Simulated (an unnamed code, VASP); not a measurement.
# Cross-check of BaCuTeS between VASP and the unnamed code

Aim: how closely do two programs agree when they are given the same cell, functional and k mesh? The cell is invented: As first built, before any earlier steps moved the atoms: it takes the BaCuS2 structure with some of its atoms replaced by other elements, volume scaled by an estimate. It may not be a known or stable phase. The cell comes out of the VASP series on this material, whose earlier steps may have relaxed, scaled or displaced it; both programs get it as it stands.

Main program and level: unnamed code; plane waves, with VASP 6.6.1 beside it; relaxation of cell and atoms at PBEsol.

## 1. Set-up

The structure is orthorhombic, space group Imm2 (No. 44). The conventional cell has a = 3.851 Å, b = 4.371 Å, c = 12.038 Å, α = 90.00°, β = 90.00°, γ = 90.00°. Nearest to Ba lie 4 S at 3.19 Å and 2 Cu at 3.35 Å and 5 Te at 3.63 to 3.85 Å and 2 Ba at 3.85 Å. Te has 2 Cu at 2.55 Å and 5 Ba at 3.63 to 3.85 Å nearest. Nearest to Cu lie 2 S at 2.28 Å and 2 Te at 2.55 Å. S has 2 Cu at 2.28 Å and 4 Ba at 3.19 Å nearest. As first built, before any earlier steps moved the atoms: sites of the BaCuS2 structure (space group 119) filled with other elements, volume scaled by an estimate. Farther neighbours and most contacts between anions are not listed.

## 2. VASP: relaxation of cell and atoms, PBEsol

The relaxed volume is the usual yardstick between codes: its relative difference is about their pressure difference at one cell divided by the bulk modulus.

Lines of VASP's logs that name or quote its potential files are left out.

INCAR

```
SYSTEM = BaCuTeS
PREC = Accurate
ENCUT = 400
EDIFF = 1E-06
NELM = 100
ISMEAR = -1
SIGMA = 0.05
LREAL = .FALSE.
ALGO = Normal
GGA = PS
NBANDS = 22
LORBIT = 11
LWAVE = .FALSE.
LCHARG = .FALSE.
KPAR = 2
IBRION = 2
NSW = 60
ISIF = 3
EDIFFG = -0.01
```

POSCAR

```
BaCuTeS
1.0
   -1.9253954439      2.1856361473      6.0190624853
    1.9253954439     -2.1856361473      6.0190624853
    1.9253954439      2.1856361473     -6.0190624853
Ba Te Cu S
1 1 1 1
Direct
    0.9721561820      0.9721561820      0.0000000000
    0.6524787410      0.6524787410      0.0000000000
    0.2616909618      0.7616909618      0.5000000000
    0.3636741152      0.3636741152      0.0000000000
```

KPOINTS

```
Automatic mesh
0
Gamma
7 7 7
0 0 0
```

PAW data sets: Ba_sv, Te, Cu and S (PBE family, release 64).

On the command line:

```bash
$ mpirun -np 2 vasp_std
```

Numbers of over 12 decimals in the logs are rounded to 6 here.

The program printed:

```text
[banner, memory and clock lines left out]
running    2 mpi-ranks, on    1 nodes
 distrk:  each k-point on    1 cores,    2 groups
 distr:  one band on    1 cores,    1 groups

 POSCAR found type information on POSCAR BaTeCuS
 POSCAR found :  4 types and       4 ions
|                                                                             |
|               ----> ADVICE to this user running VASP <----                  |
|                                                                             |
|     You enforced a specific xc type in the INCAR file but a different       |
|     [... a line on the potential file left out ...]
|     I HOPE YOU KNOW WHAT YOU ARE DOING!                                     |
|                                                                             |

 LDA part: xc-table for (Slater+PW92), standard interpolation
 POSCAR, INCAR and KPOINTS ok, starting setup
 FFT: planning ... GRIDC
 FFT: planning ... GRID_SOFT
 FFT: planning ... GRID
 WAVECAR not read
 entering main loop
       N       E                     dE             d eps       ncg     rms          rms(c)
DAV:   1     0.221572343451E+03    0.22157E+03   -0.11532E+04  2816   0.119E+03
DAV:   2     0.280360092937E+01   -0.21877E+03   -0.20707E+03  3002   0.289E+02
DAV:   3    -0.195945790929E+02   -0.22398E+02   -0.21185E+02  3934   0.985E+01
DAV:   4    -0.207632069288E+02   -0.11686E+01   -0.11614E+01  4086   0.201E+01
DAV:   5    -0.208095999510E+02   -0.46393E-01   -0.46352E-01  4168   0.396E+00    0.170E+01
DAV:   6    -0.250787115477E+02   -0.42691E+01   -0.79873E+01  3528   0.217E+02    0.151E+01
DAV:   7    -0.187446214434E+02    0.63341E+01   -0.19456E+01  3338   0.117E+02    0.682E+00
DAV:   8    -0.182086944170E+02    0.53593E+00   -0.61896E+00  4404   0.632E+01    0.350E+00
DAV:   9    -0.183049270110E+02   -0.96233E-01   -0.18565E+00  4194   0.376E+01    0.251E+00
DAV:  10    -0.182065505340E+02    0.98376E-01   -0.41059E-01  3964   0.216E+01    0.561E-01
DAV:  11    -0.182128171741E+02   -0.62666E-02   -0.57176E-02  4560   0.348E+00    0.671E-01
DAV:  12    -0.182122940419E+02    0.52313E-03   -0.52211E-03  4540   0.134E+00    0.187E-01
DAV:  13    -0.182124043618E+02   -0.11032E-03   -0.16017E-03  4544   0.108E+00    0.102E-01
DAV:  14    -0.182122952894E+02    0.10907E-03   -0.78245E-04  4486   0.845E-01    0.828E-02
DAV:  15    -0.182122949501E+02    0.33928E-06   -0.68514E-05  4056   0.601E-02    0.260E-02
DAV:  16    -0.182122939571E+02    0.99305E-06   -0.16708E-06  2776   0.208E-02
   1 F= -.18212294E+02 E0= -.18203890E+02  d E =-.182123E+02
[... from here on, the cycles between the ionic steps are left out ...]
   2 F= -.18212282E+02 E0= -.18203864E+02  d E =0.121793E-04
   3 F= -.18212352E+02 E0= -.18203937E+02  d E =-.581732E-04
   4 F= -.18212375E+02 E0= -.18203963E+02  d E =-.814410E-04
   5 F= -.18212695E+02 E0= -.18204306E+02  d E =-.319820E-03
   6 F= -.18212872E+02 E0= -.18204512E+02  d E =-.496314E-03
   7 F= -.18212840E+02 E0= -.18204556E+02  d E =-.464515E-03
   8 F= -.18212926E+02 E0= -.18204600E+02  d E =-.550740E-03
   9 F= -.18213042E+02 E0= -.18204658E+02  d E =-.115989E-03
  10 F= -.18213051E+02 E0= -.18204648E+02  d E =-.124363E-03
  11 F= -.18213052E+02 E0= -.18204642E+02  d E =-.125915E-03
 curvature:  -1.46 expect dE=-0.270E-04 dE for cont linesearch -0.661E-07
 trial: gam= 0.02836 g(F)=  0.174E-04 g(S)=  0.105E-05 ort = 0.304E-05 (trialstep = 0.140E+01)
 search vector abs. value=  0.188E-04
 bond charge predicted
       N       E                     dE             d eps       ncg     rms          rms(c)
DAV:   1    -0.182130940062E+02   -0.42026E-04   -0.27424E-03  4170   0.490E-01    0.480E-02
DAV:   2    -0.182131065163E+02   -0.12510E-04   -0.45083E-04  3872   0.640E-01    0.417E-02
DAV:   3    -0.182130731401E+02    0.33376E-04   -0.15930E-04  3714   0.431E-01    0.112E-02
DAV:   4    -0.182130722046E+02    0.93544E-06   -0.14721E-05  3962   0.297E-02    0.800E-03
DAV:   5    -0.182130716009E+02    0.60374E-06   -0.10710E-06  1804   0.373E-02
  12 F= -.18213072E+02 E0= -.18204658E+02  d E =-.195476E-04
 trial-energy change:   -0.000020  1 .order   -0.000019   -0.000026   -0.000013
 step:   2.7303(harm=  2.7303)  dis= 0.00166  next Energy=   -18.213077 (dE=-0.254E-04)
 reached required accuracy - stopping structural energy minimisation
```

OUTCAR, selected parts (step 2):

```text
ion  position               nearest neighbor table
   1  0.972  0.972  0.000-   4 3.19   4 3.19   4 3.19   4 3.19   3 3.35   3 3.35   2 3.63   2 3.63
                             2 3.63   2 3.63   2 3.85
   2  0.652  0.652  0.000-   3 2.55   3 2.55   1 3.63   1 3.63   1 3.63   1 3.63   1 3.85
   3  0.262  0.762  0.500-   4 2.28   4 2.28   2 2.55   2 2.55   1 3.35   1 3.35
   4  0.364  0.364  0.000-   3 2.28   3 2.28   1 3.19   1 3.19   1 3.19   1 3.19

  LATTYP: Found a body centered orthorhombic cell.
 ALAT       =     3.8507908878
 B/A-ratio  =     1.1351622100
 C/A-ratio  =     3.1261435174

 Subroutine GETGRP returns: Found  4 space group operations
 (whereof  4 operations were pure point group operations)

The static configuration has the point symmetry C_2v.

 Found     64 irreducible k-points:

   k-points           NKPTS =     64   k-points in BZ     NKDIM =     64   number of bands    NBANDS=     22

   dimension x,y,z NGX =    48 NGY =   48 NGZ =   48
   dimension x,y,z NGXF=    96 NGYF=   96 NGZF=   96

   ENCUT  =  400.0 eV  29.40 Ry    5.42 a.u.  10.90 10.90 10.90*2*pi/ulx,y,z

   NELECT =      33.0000    total number of electrons

 k-points in reciprocal lattice and weights: Automatic mesh
   0.00000000  0.00000000  0.00000000       0.003
   0.14285714  0.00000000 -0.00000000       0.012
   0.28571429  0.00000000 -0.00000000       0.012
   0.42857143  0.00000000 -0.00000000       0.012
   0.00000000  0.14285714  0.00000000       0.012
   0.14285714  0.14285714 -0.00000000       0.023
   0.28571429  0.14285714 -0.00000000       0.023
   0.42857143  0.14285714 -0.00000000       0.023
  -0.42857143  0.14285714  0.00000000       0.023
[...]
0.42857143 -0.42857143  0.42857143       0.006
  -0.42857143 -0.42857143  0.42857143       0.006

 average (electrostatic) potential at core
       1 -34.7432       2 -89.0816       3 -66.1663       4 -86.4529

 E-fermi :   4.5836

 k-point     1 :       0.0000    0.0000    0.0000
  band No.  band energies     occupation
    ...
     11       1.9751      2.00000
     12       2.1056      2.00000
     13       2.2737      2.00000
     14       3.5394      2.00000
     15       4.5117      1.61643
     16       5.2945      0.00000
     17       5.4084      0.00000
     18       5.5061      0.00000
     19       7.2892      0.00000
     20       8.7164      0.00000
    ...

 k-point     2 :       0.1429    0.0000   -0.0000
  band No.  band energies     occupation
    ...
     11       1.7994      2.00000
     12       2.0681      2.00000
     13       2.3598      2.00000
     14       3.6350      2.00000
     15       3.8581      2.00000
     16       5.2048      0.00001
     17       5.2102      0.00001
     18       5.9777      0.00000
     19       8.1359      0.00000
     20       8.4176      0.00000
    ...

 k-point     3 :       0.2857    0.0000   -0.0000
  band No.  band energies     occupation
    ...
     11       1.7350      2.00000
     12       1.9977      2.00000
     13       2.2990      2.00000
     14       3.3069      2.00000
     15       3.7853      2.00000
     16       4.7877      0.03323
     17       5.1428      0.00003
     18       6.6668      0.00000
     19       7.8984      0.00000
     20       8.9628      0.00000
    ...

  Total       -0.0109228     -0.0115852     -0.0016747      0.0000000      0.0000000      0.0000000
  in kB       -0.1725367     -0.1830000     -0.0264531      0.0000000      0.0000000      0.0000000
  external PRESSURE =      -0.1273299 kB  Pullay stress =       0.0000000 kB

  energy-cutoff  :      400.00
  volume of cell :      101.43
      direct lattice vectors                 reciprocal lattice vectors
    -1.916942514  2.180616254  6.066149692     0.000000000  0.229292980  0.082424606
     1.916942514 -2.180616254  6.066149692     0.260832026  0.000000000  0.082424606
     1.916942514  2.180616254 -6.066149692     0.260832026  0.229292980  0.000000000

 POSITION                                       TOTAL-FORCE (eV/Angst)
 -----------------------------------------------------------------------------------
      0.00000      0.00000     11.79394        -0.000000      0.000000     -0.006982
      0.00000      0.00000      7.92041         0.000000     -0.000000     -0.003741
      1.91694     -0.00000      3.17545         0.000000      0.000000      0.004550
      0.00000      0.00000      4.40788        -0.000000      0.000000      0.006173
 -----------------------------------------------------------------------------------
    total drift:                                0.000001      0.000000      0.000251

  FREE ENERGIE OF THE ION-ELECTRON SYSTEM (eV)
  ---------------------------------------------------
  free  energy   TOTEN  =       -18.2130716009 eV

  energy  without entropy=      -18.1962450088  energy(sigma->0) =      -18.20465830

 reached required accuracy - stopping structural energy minimisation

 total charge
# of ion       s       p       d       tot
------------------------------------------
    1        2.005   5.586   0.333   7.924
    2        1.365   1.997   0.033   3.394
    3        0.415   0.409   9.188  10.012
    4        1.322   2.364   0.000   3.686
--------------------------------------------------
tot          5.107  10.356   9.553  25.016

[... 3 further parts left out ...]
```

This run has no spin polarisation, although Cu can carry a moment. Its electron count is odd, so without a moment it is a metal by construction. The k-mesh is coarse for a metal. LASPH is off, so gradient terms of the non-spherical density inside the spheres are left out; for open d or f shells this can shift gaps and moments. Harder data sets than Ba_sv exist (the GW ones), and pressures, volumes and forces can shift noticeably with them. The run keeps the 4 symmetry operations of its start, so it cannot find a distortion of lower symmetry.

[end of part 1 of 2]

[Lines on the potential files, build, host, timing and source positions are cut from VASP's logs without a mark.]

[Logs are printed without paths, hosts, clocks, repeated set-up lines and the standing remarks that a program may print on its own settings, such as how far it seeks lower states.]

[Hosts, paths, dates, database ids (printed as entryN), source tags and the programs' standing remarks are cut or masked in the printed files.]
